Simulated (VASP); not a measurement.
# AlInSb2 (P-4m2) in VASP: further runs, part 2 of 2

VASP 6.6.1. The steps go on from the part before.

**3. Single point, r2SCAN (strain +0.015 along x and y, -0.015 along z)**

POSCAR reads:

```
AlInSb2
1.0
    4.5737580231      0.0000000000      0.0000000000
    0.0000000000      4.5737580231      0.0000000000
    0.0000000000      0.0000000000      6.2535906452
Al In Sb
1 1 2
Direct
    0.0000000000      0.0000000000      0.0000000000
    0.5000000000      0.5000000000      0.5000000000
    0.0000000000      0.5000000000      0.2333653700
    0.5000000000      0.0000000000      0.7666346300
```

INCAR.step1 reads:

```
PREC = Accurate
ENCUT = 520
ISMEAR = 0
SIGMA = 0.05
LREAL = F
LASPH = T
NELM = 100
NBANDS = 21
GGA = PE
ALGO = Normal
EDIFF = 1E-4
LWAVE = T
LCHARG = F
```

INCAR.step2 reads:

```
PREC = Accurate
ENCUT = 520
EDIFF = 1E-7
ISMEAR = 0
SIGMA = 0.05
LREAL = F
LASPH = T
NELM = 100
ALGO = Normal
ISIF = 2
LWAVE = F
LCHARG = T
METAGGA = R2SCAN
LMIXTAU = T
LELF = T
LVHAR = T
NBANDS = 21
ISTART = 1
```

KPOINTS reads:

```
regular mesh
0
Gamma
  6 6 4
```

Potentials or basis: VASP PAW PBE potentials, release 64 (Al, In_d, Sb).

Started as:

```console
> cat potpaw_PBE.64/Al/POTCAR potpaw_PBE.64/In_d/POTCAR potpaw_PBE.64/Sb/POTCAR > POTCAR
> cp INCAR.step1 INCAR
> mpirun -np 1 vasp_std > vasp.out
> cp INCAR.step2 INCAR
> mpirun -np 1 vasp_std > vasp.out
```

OUTCAR:

```text
PREC = Accurate
   ENCUT = 520
   EDIFF = 1E-7
   ISMEAR = 0
   LREAL = F
   LASPH = T
   NELM = 100
   ISIF = 2
   METAGGA = R2SCAN
   ISTART = 1

 ion  position               nearest neighbor table
   1  0.000  0.000  0.000-   3 2.71   4 2.71   3 2.71   4 2.71
   2  0.500  0.500  0.500-   3 2.83   4 2.83   4 2.83   3 2.83
   3  0.000  0.500  0.233-   1 2.71   1 2.71   2 2.83   2 2.83
   4  0.500  0.000  0.767-   1 2.71   1 2.71   2 2.83   2 2.83

  LATTYP: Found a simple tetragonal cell.
 ALAT       =     4.5737580231
 C/A-ratio  =     1.3672762340

  Lattice vectors:

 A1 = (   4.5737580231,   0.0000000000,   0.0000000000)
 A2 = (   0.0000000000,   4.5737580231,   0.0000000000)
 A3 = (   0.0000000000,   0.0000000000,   6.2535906452)

Analysis of symmetry for initial positions (statically):
=====================================================================
 Subroutine PRICEL returns:
 Original cell was already a primitive cell.

 Routine SETGRP: Setting up the symmetry group for a
[... 165 lines left out ...]
 Free energy of the ion-electron system (eV)
  ---------------------------------------------------
  ext. energy  EPLUGINS =         0.00000000
  ---------------------------------------------------
  free energy    TOTEN  =       -81.65475255 eV

  energy without entropy =      -81.65475255  energy(sigma->0) =      -81.65475255

 E-fermi :   4.6169     XC(G=0):  -9.0095

 val. band max:        4.3825805740   @ k =   0.0000   0.0000   0.0000
 cond. band min:       5.2550574549   @ k =   0.0000   0.0000   0.0000
 fundamental gap:      0.8724768809
 Fermi energy:         4.6168615374

 k-point     1 :       0.0000    0.0000    0.0000
  band No.  band energies     occupation
      1     -10.5103      2.00000
      2     -10.4499      2.00000
      3     -10.4499      2.00000
      4     -10.3864      2.00000
      5     -10.3738      2.00000
      6      -6.4878      2.00000
[... 565 lines left out ...]
     20      10.9798      0.00000
     21      11.3317      0.00000

 [... further k-points ...]
[... 5 lines left out ...]
  --------------------------------------------------------------------------------------
  -------------------------------------------------------------------------------------
  Total       -0.9421240     -0.9421240      0.0150660      0.0000000      0.0000000      0.0000000
  in kB      -11.5383267    -11.5383267      0.1845155      0.0000000      0.0000000      0.0000000
  external PRESSURE =      -7.6307127 kB  Pullay stress =       0.0000000 kB

 VOLUME and BASIS-vectors are now :
 -----------------------------------------------------------------------------
  energy-cutoff  :      520.00
  volume of cell :      130.82
      direct lattice vectors                 reciprocal lattice vectors
     4.573758023  0.000000000  0.000000000     0.218638589  0.000000000  0.000000000
     0.000000000  4.573758023  0.000000000     0.000000000  0.218638589  0.000000000
     0.000000000  0.000000000  6.253590645     0.000000000  0.000000000  0.159908132

 POSITION                                       TOTAL-FORCE (eV/Angst)
 -----------------------------------------------------------------------------------
      0.00000      0.00000      0.00000         0.000000     -0.000000      0.000000
      2.28688      2.28688      3.12680         0.000000     -0.000000      0.000000
      0.00000      2.28688      1.45937         0.000000     -0.000000     -0.026627
      2.28688      0.00000      4.79422        -0.000000      0.000000      0.026627
 -----------------------------------------------------------------------------------
    total drift:                                0.000000      0.000000      0.000000

  FREE ENERGIE OF THE ION-ELECTRON SYSTEM (eV)
  ---------------------------------------------------
  free  energy   TOTEN  =       -81.6547525474 eV

  energy  without entropy=      -81.6547525474  energy(sigma->0) =      -81.65475255
```

OUTCAR.step1:

```text
PREC = Accurate
   ENCUT = 520
   ISMEAR = 0
   LREAL = F
[... 806 lines left out ...]
      0.00000      0.00000      0.00000         0.000000     -0.000000      0.000000
      2.28688      2.28688      3.12680         0.000000     -0.000000      0.000000
      0.00000      2.28688      1.45937         0.000000      0.000000     -0.071825
      2.28688      0.00000      4.79422         0.000000     -0.000000      0.071825
 -----------------------------------------------------------------------------------
    total drift:                                0.000000      0.000000      0.000000

  FREE ENERGIE OF THE ION-ELECTRON SYSTEM (eV)
  ---------------------------------------------------
  free  energy   TOTEN  =       -15.1007627133 eV

  energy  without entropy=      -15.1007627132  energy(sigma->0) =      -15.10076271
```

Run time: 2.6 min. Hardware: 1 thread of Intel Xeon Platinum 8488C (Sapphire Rapids), shared host; peak memory 0.31 GiB.

What came out:

| Property | Result |
| --- | --- |
| Free energy | -81.6548 eV |
| Pressure | -0.8 GPa |
| Largest force | 0.027 eV/Å |
| Band gap on the k mesh | 0.87 eV, direct |

Forces in eV/Å, atoms in the order of the input:
```
Al   0.000  0.000  0.000
In   0.000  0.000  0.000
Sb   0.000  0.000 -0.027
Sb   0.000  0.000  0.027
```

Stress tensor (GPa, compression positive):
```
-1.15  0.00  0.00
 0.00 -1.15  0.00
 0.00  0.00  0.02
```

Caveat: the cell differs from its parent crystal (strain +0.015 along x and y, -0.015 along z); the PAW data sets were made with another functional, which shifts forces and pressure a little; spin-orbit coupling is left out, which moves the levels of the heavy elements.
